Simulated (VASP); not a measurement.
## SnSe: convergence with the plane-wave cutoff and precision settings

A convergence test on SnSe: the plane-wave cutoff and precision settings. The series runs use PBE. The plane-wave cutoff tried: ENCUT = 140; ENCUT = 180; ENCUT = 220; ENCUT = 240; ENCUT = 280; ENCUT = 310; ENCUT = 390; ENCUT = 480. The precision settings tried: PREC = Low; PREC = Medium; PREC = Normal; PREC = Single; PREC = Accurate; LREAL = Auto; ADDGRID = .TRUE.; LASPH = .TRUE.. The start is a computed cell from the Materials Project.

Program: VASP 6.6.1. Level of theory: PBE; plane waves and PAW (Sn_d, Se). Results are calculated unless marked as measured.

This is a report of a sequence of runs, with most program output left out.

**1. Starting point**

Symmetry: Pnma, No. 62, orthorhombic system. The conventional cell has a = 11.664 Å, b = 4.126 Å, c = 4.701 Å, α = 90.00°, β = 90.00°, γ = 90.00°. Nearest to Sn lie 3 Se at 2.77 Å. Nearest to Se lie 3 Sn at 2.77 Å. Farther neighbours and most contacts between anions are not listed.

Structure file:

```cif
data_structure
_symmetry_space_group_name_H-M 'P 1'
_symmetry_Int_Tables_number 1
_cell_length_a 11.6645
_cell_length_b 4.1263
_cell_length_c 4.7009
_cell_angle_alpha 90.000
_cell_angle_beta 90.000
_cell_angle_gamma 90.000
_cell_volume 226.26
loop_
_atom_site_label
_atom_site_type_symbol
_atom_site_fract_x
_atom_site_fract_y
_atom_site_fract_z
_atom_site_occupancy
Sn1 Sn 0.61879 0.75000 0.37655 1
Sn2 Sn 0.88121 0.25000 0.87655 1
Sn3 Sn 0.38121 0.25000 0.62345 1
Sn4 Sn 0.11879 0.75000 0.12345 1
Se5 Se 0.14855 0.25000 0.50918 1
Se6 Se 0.64855 0.25000 0.99082 1
Se7 Se 0.35145 0.75000 0.00918 1
Se8 Se 0.85145 0.75000 0.49082 1
```

**2. Plane-wave cutoff: ENCUT = 140**

The basis grows with ENCUT, and energy and stress both move with it. PBE, the usual starting point, adds the gradient of the density.

Contents of INCAR:

```
SYSTEM = SnSe
PREC = Accurate
ENCUT = 140
EDIFF = 1E-06
NELM = 100
ISMEAR = -1
SIGMA = 0.05
LREAL = .FALSE.
ALGO = Normal
GGA = PE
NBANDS = 49
LORBIT = 11
LWAVE = .FALSE.
LCHARG = .FALSE.
KPAR = 4
NCORE = 2
ISIF = 2
```

Contents of POSCAR:

```
SnSe
1.0
   11.6644585000      0.0000000000      0.0000000000
    0.0000000000      4.1262509500      0.0000000000
    0.0000000000      0.0000000000      4.7009074500
Sn Se
4 4
Direct
    0.6187868500      0.7500000000      0.3765543000
    0.8812131500      0.2500000000      0.8765543000
    0.3812131500      0.2500000000      0.6234457000
    0.1187868500      0.7500000000      0.1234457000
    0.1485530300      0.2500000000      0.5091818000
    0.6485530300      0.2500000000      0.9908182000
    0.3514469700      0.7500000000      0.0091818000
    0.8514469700      0.7500000000      0.4908182000
```

Contents of KPOINTS:

```
Automatic mesh
0
Gamma
2 6 5
0 0 0
```

The projector-augmented-wave data sets are Sn_d and Se (PBE family, release 64).

Command:

```
$ mpirun -np 8 vasp_std
```

Wall time 3.2 s (8 MPI ranks of Intel Xeon 6975P-C (Granite Rapids), shared host); peak memory 1.1 GiB; 20 s of CPU time.

The gap is read on the k-mesh alone, so it is an upper bound where the band edges lie off the mesh, and a coarse mesh can show a gap where there is none. Spin-orbit coupling is off here; it can split and shift levels that hold much weight on Sn by tenths of an eV or more.

Numbers from this step:

* SCF cycles: 14
* electrons: 80
* bands: 49
* irreducible k-points: 24
* symmetry operations: 8
* free energy (TOTEN): -3.487 eV
* Fermi energy: 5.027 eV
* pressure: -189.2 GPa
* metallic, judged on the points sampled: no
* valence top at k: 0, 0, 0.4
* conduction bottom at k: 0, 0.3333, 0
* least direct gap at k: 0, 0.3333, 0
* gap on the k-mesh: 0.8587 eV
* least direct gap on the k-mesh: 1.151 eV

The series starts at -0.4359 eV an atom and -189.23 GPa, after 14 cycles in 3.2 s.

**3. Plane-wave cutoff: ENCUT = 180**

INCAR, as its differences from that of step 2:

```diff
@@ -2,3 +2,3 @@
 PREC = Accurate
-ENCUT = 140
+ENCUT = 180
 EDIFF = 1E-06
```

POSCAR is that of step 2.

KPOINTS is that of step 2.

Command:

```
$ mpirun -np 8 vasp_std
```

The job ended after 4 s (8 MPI ranks; peak memory 1.2 GiB; 26 s of CPU time).

Against the run before the energy moves by -3437.95 meV an atom and the pressure by +162.79 GPa, after 14 cycles in 4 s.

**4. Plane-wave cutoff: ENCUT = 220**

INCAR, as its differences from that of step 3:

```diff
@@ -2,3 +2,3 @@
 PREC = Accurate
-ENCUT = 180
+ENCUT = 220
 EDIFF = 1E-06
```

POSCAR is that of step 3.

KPOINTS is that of step 3.

Command:

```
$ mpirun -np 8 vasp_std
```

The job ended after 5.4 s (8 MPI ranks; peak memory 1.3 GiB; 38 s of CPU time).

Against the run before the energy moves by -215.84 meV an atom and the pressure by +24.86 GPa, after 14 cycles in 5.4 s.

**5. Plane-wave cutoff: ENCUT = 240**

INCAR, as its differences from that of step 4:

```diff
@@ -2,3 +2,3 @@
 PREC = Accurate
-ENCUT = 220
+ENCUT = 240
 EDIFF = 1E-06
```

POSCAR is that of step 4.

KPOINTS is that of step 4.

Command:

```
$ mpirun -np 8 vasp_std
```

Run time: 5.4 s. Hardware: 8 MPI ranks; peak memory 1.4 GiB; 39 s of CPU time.

Against the run before the energy moves by -10.83 meV an atom and the pressure by +2.23 GPa, after 14 cycles in 5.4 s.

**6. Plane-wave cutoff: ENCUT = 280**

INCAR, as its differences from that of step 5:

```diff
@@ -2,3 +2,3 @@
 PREC = Accurate
-ENCUT = 240
+ENCUT = 280
 EDIFF = 1E-06
```

POSCAR is that of step 5.

KPOINTS is that of step 5.

Command:

```
$ mpirun -np 8 vasp_std
```

The job ended after 7.2 s (8 MPI ranks; peak memory 1.6 GiB; 52 s of CPU time).

Against the run before the energy moves by -1.10 meV an atom and the pressure by +0.42 GPa, after 14 cycles in 7.2 s.

**7. Plane-wave cutoff: ENCUT = 310**

INCAR, as its differences from that of step 6:

```diff
@@ -2,3 +2,3 @@
 PREC = Accurate
-ENCUT = 280
+ENCUT = 310
 EDIFF = 1E-06
```

POSCAR is that of step 6.

KPOINTS is that of step 6.

Command:

```
$ mpirun -np 8 vasp_std
```

Wall time 8.2 s (8 MPI ranks); peak memory 1.7 GiB; 61 s of CPU time.

Against the run before the energy moves by -0.13 meV an atom and the pressure by -0.17 GPa, after 14 cycles in 8.2 s.

**8. Plane-wave cutoff: ENCUT = 390**

INCAR, as its differences from that of step 7:

```diff
@@ -2,3 +2,3 @@
 PREC = Accurate
-ENCUT = 310
+ENCUT = 390
 EDIFF = 1E-06
```

POSCAR is that of step 7.

KPOINTS is that of step 7.

Command:

```
$ mpirun -np 8 vasp_std
```

Run time: 13 s. Hardware: 8 MPI ranks; peak memory 1.8 GiB; 95 s of CPU time.

Against the run before the energy moves by -0.33 meV an atom and the pressure by +0.19 GPa, after 14 cycles in 13 s.

**9. Plane-wave cutoff: ENCUT = 480**

INCAR, as its differences from that of step 8:

```diff
@@ -2,3 +2,3 @@
 PREC = Accurate
-ENCUT = 390
+ENCUT = 480
 EDIFF = 1E-06
```

POSCAR is that of step 8.

KPOINTS is that of step 8.

Command:

```
$ mpirun -np 8 vasp_std
```

The job ended after 16 s (8 MPI ranks; peak memory 2.1 GiB; 2 min of CPU time).

Against the run before the energy moves by -0.20 meV an atom and the pressure by +0.06 GPa, after 14 cycles in 16 s.

**10. The plane-wave cutoff series as a table**

This step: convergence of PBE results with the cutoff; plane waves and PAW (VASP 6.6.1).

Derived from the runs above.

Differences are taken from the run with ENCUT = 480. Results of the series, by row:

| setting | status | energy less the reference (meV/atom) | pressure (GPa) | largest force difference (meV/Å) | gap (eV) | SCF cycles | wall time (s) |
| --- | --- | --- | --- | --- | --- | --- | --- |
| ENCUT = 140 | converged | 3666 | -189.2 | 313.1 | 0.8587 | 14 | 3.2 |
| ENCUT = 180 | converged | 228.4 | -26.44 | 24.55 | 0.8437 | 14 | 4 |
| ENCUT = 220 | converged | 12.58 | -1.58 | 11.04 | 0.8399 | 14 | 5.4 |
| ENCUT = 240 | converged | 1.751 | 0.6534 | 4.208 | 0.84 | 14 | 5.4 |
| ENCUT = 280 | converged | 0.6522 | 1.077 | 1.443 | 0.8402 | 14 | 7.2 |
| ENCUT = 310 | converged | 0.5271 | 0.9097 | 1.445 | 0.8403 | 14 | 8.2 |
| ENCUT = 390 | converged | 0.1968 | 1.099 | 0.526 | 0.8402 | 14 | 12.6 |
| ENCUT = 480 | converged | 0 | 1.162 | 0 | 0.8402 | 14 | 15.6 |

**11. Precision settings: PREC = Low**

This step: PBE; plane waves and PAW (Sn_d, Se) (VASP 6.6.1).

PREC sets the FFT grids, and LREAL, ADDGRID and LASPH trade speed for accuracy.

INCAR, as its differences from that of step 9:

```diff
@@ -1,4 +1,4 @@
 SYSTEM = SnSe
-PREC = Accurate
-ENCUT = 480
+PREC = Low
+ENCUT = 400
 EDIFF = 1E-06
```

POSCAR is that of step 9.

KPOINTS is that of step 9.

Command:

```
$ mpirun -np 8 vasp_std
```

Wall time 7.6 s (8 MPI ranks); peak memory 1.3 GiB; 55 s of CPU time.

This step gave:

```yaml
free_energy_toten: -32.83 eV
pressure: 1.229 GPa
gap_on_the_k_mesh: 0.8404 eV
```

The series starts at -4.1040 eV an atom and 1.23 GPa, after 14 cycles in 7.6 s.

**12. Precision settings: PREC = Medium**

INCAR, as its differences from that of step 11:

```diff
@@ -1,3 +1,3 @@
 SYSTEM = SnSe
-PREC = Low
+PREC = Medium
 ENCUT = 400
```

POSCAR is that of step 11.

KPOINTS is that of step 11.

Command:

```
$ mpirun -np 8 vasp_std
```

Elapsed: 7.6 s, on 8 MPI ranks; peak memory 1.4 GiB; 56 s of CPU time.

Against the first of the series the energy moves by +1.40 meV an atom and the pressure by -0.10 GPa, after 14 cycles in 7.6 s.

**13. Precision settings: PREC = Normal**

INCAR, as its differences from that of step 12:

```diff
@@ -1,3 +1,3 @@
 SYSTEM = SnSe
-PREC = Medium
+PREC = Normal
 ENCUT = 400
```

POSCAR is that of step 12.

KPOINTS is that of step 12.

Command:

```
$ mpirun -np 8 vasp_std
```

It took 7.8 s on 8 MPI ranks; peak memory 1.6 GiB; 58 s of CPU time.

Against the first of the series the energy moves by +1.73 meV an atom and the pressure by -0.10 GPa, after 14 cycles in 7.8 s.

**14. Precision settings: PREC = Single**

INCAR, as its differences from that of step 13:

```diff
@@ -1,3 +1,3 @@
 SYSTEM = SnSe
-PREC = Normal
+PREC = Single
 ENCUT = 400
```

POSCAR is that of step 13.

KPOINTS is that of step 13.

Command:

```
$ mpirun -np 8 vasp_std
```

The job ended after 11 s (8 MPI ranks; peak memory 1.4 GiB; 79 s of CPU time).

Against the first of the series the energy moves by +1.41 meV an atom and the pressure by -0.10 GPa, after 14 cycles in 11 s.

**15. Precision settings: PREC = Accurate**

INCAR, as its differences from that of step 14:

```diff
@@ -1,3 +1,3 @@
 SYSTEM = SnSe
-PREC = Single
+PREC = Accurate
 ENCUT = 400
```

POSCAR is that of step 14.

KPOINTS is that of step 14.

Command:

```
$ mpirun -np 8 vasp_std
```

The job ended after 12 s (8 MPI ranks; peak memory 1.8 GiB; 90 s of CPU time).

Against the first of the series the energy moves by +1.81 meV an atom and the pressure by -0.10 GPa, after 14 cycles in 12 s.

**16. Precision settings: LREAL = Auto**

INCAR, as its differences from that of step 15:

```diff
@@ -7,3 +7,3 @@
 SIGMA = 0.05
-LREAL = .FALSE.
+LREAL = Auto
 ALGO = Normal
```

POSCAR is that of step 15.

KPOINTS is that of step 15.

Command:

```
$ mpirun -np 8 vasp_std
```

Wall time 16 s (8 MPI ranks); peak memory 1.7 GiB.

Against PREC = Accurate, on which this run builds, the energy moves by -0.36 meV an atom while the pressure stays within 0.01 GPa, after 14 cycles in 16 s.

**17. Precision settings: ADDGRID on**

INCAR, as its differences from that of step 16:

```diff
@@ -7,3 +7,3 @@
 SIGMA = 0.05
-LREAL = Auto
+LREAL = .FALSE.
 ALGO = Normal
@@ -17 +17,2 @@
 ISIF = 2
+ADDGRID = .TRUE.
```

POSCAR is that of step 16.

KPOINTS is that of step 16.

Command:

```
$ mpirun -np 8 vasp_std
```

Wall time 17 s (8 MPI ranks); peak memory 2.5 GiB; 2.2 min of CPU time.

Against PREC = Accurate, on which this run builds, the energy moves by -0.01 meV an atom while the pressure stays within 0.01 GPa, after 14 cycles in 17 s.

**18. Precision settings: LASPH on**

INCAR, as its differences from that of step 17:

```diff
@@ -17,2 +17,2 @@
 ISIF = 2
-ADDGRID = .TRUE.
+LASPH = .TRUE.
```

POSCAR is that of step 17.

KPOINTS is that of step 17.

Command:

```
$ mpirun -np 8 vasp_std
```

The job ended after 12 s (8 MPI ranks; peak memory 1.8 GiB; 93 s of CPU time).

Against PREC = Accurate, on which this run builds, the energy moves by -0.25 meV an atom while the pressure stays within 0.01 GPa, after 14 cycles in 12 s.

**19. The precision settings series as a table**

This step: convergence of PBE results with the precision; plane waves and PAW (VASP 6.6.1).

No new run; the numbers come from the runs before.

Differences are taken from the run with PREC = Normal; the rows on LREAL, ADDGRID and LASPH hold PREC = Accurate and are best read against that row. Results of the series, by row:

| setting | status | energy less the reference (meV/atom) | pressure (GPa) | largest force difference (meV/Å) | gap (eV) | SCF cycles | wall time (s) |
| --- | --- | --- | --- | --- | --- | --- | --- |
| PREC = Low | converged | -1.734 | 1.229 | 11.91 | 0.8404 | 14 | 7.6 |
| PREC = Medium | converged | -0.329 | 1.128 | 3.878 | 0.8403 | 14 | 7.6 |
| PREC = Normal | converged | 0 | 1.13 | 0 | 0.8402 | 14 | 7.8 |
| PREC = Single | converged | -0.3258 | 1.128 | 3.888 | 0.8403 | 14 | 10.6 |
| PREC = Accurate | converged | 0.07416 | 1.125 | 2.558 | 0.8402 | 14 | 12 |
| LREAL = Auto | converged | -0.2886 | 1.124 | 12.57 | 0.8403 | 14 | 15.8 |
| ADDGRID = .TRUE. | converged | 0.06158 | 1.127 | 2.499 | 0.8402 | 14 | 17 |
| LASPH = .TRUE. | converged | -0.1711 | 1.121 | 3.676 | 0.8402 | 14 | 12.2 |

**20. Summary of results**

```
plane-wave cutoff from which the energy stays within 10 meV/atom of the reference : ENCUT = 240
plane-wave cutoff from which the energy stays within 1 meV/atom of the reference  : ENCUT = 280
plane-wave cutoff from which the pressure stays within 0.2 GPa of the reference   : ENCUT = 390
spread of the pressure over the plane-wave cutoff                                 : 190 GPa
spread of the energy over the plane-wave cutoff                                   : 3666 meV/atom
spread of the pressure over the precision settings                                : 0.107 GPa
spread of the energy over the precision settings                                  : 1.81 meV/atom
```

In words: From ENCUT = 280 on, the energy stays within 1 meV an atom of the reference, at 46 % of its time. The pressure holds within 0.2 GPa from ENCUT = 390 on. These cutoffs are 0.6 to 2 times the default of the data sets, about 240 eV; at the default the run is off by +1.8 meV an atom, -0.51 GPa, 4.2 meV/Å in forces, and at 1.3 times by +0.5 meV an atom, -0.25 GPa, 1.4 meV/Å in forces. Energy differences between like cells converge faster than these totals. Among the precision settings, PREC = Low moves the energy most against PREC = Accurate (-1.8 meV an atom), and PREC = Low the pressure (+0.10 GPa). The fastest converged run is PREC = Low, at 7.6 s against 12 s; on a shared host such times are rough. LREAL = Auto is slower here: projection in real space pays only in large cells. For the plane-wave cutoff, differences are taken from the run with ENCUT = 480, which is itself not the exact limit. The runs at ENCUT = 140; ENCUT = 180; ENCUT = 220 are over 30 meV an atom or 2 GPa off and describe the material poorly.

[Lines on the potential files, build, host, timing and source positions are cut from VASP's logs without a mark.]

[Logs are printed without paths, hosts, clocks, repeated set-up lines and the standing remarks that a program may print on its own settings, such as how far it seeks lower states.]

[Hosts, paths, dates, database ids (printed as entryN), source tags and the programs' standing remarks are cut or masked in the printed files.]

[A measured line is paired with the nearest computed mode of its activity, which favours agreement.]

[In band tables of VASP the shares of atoms and orbitals are scaled to a sum of 1 inside the atoms' spheres.]
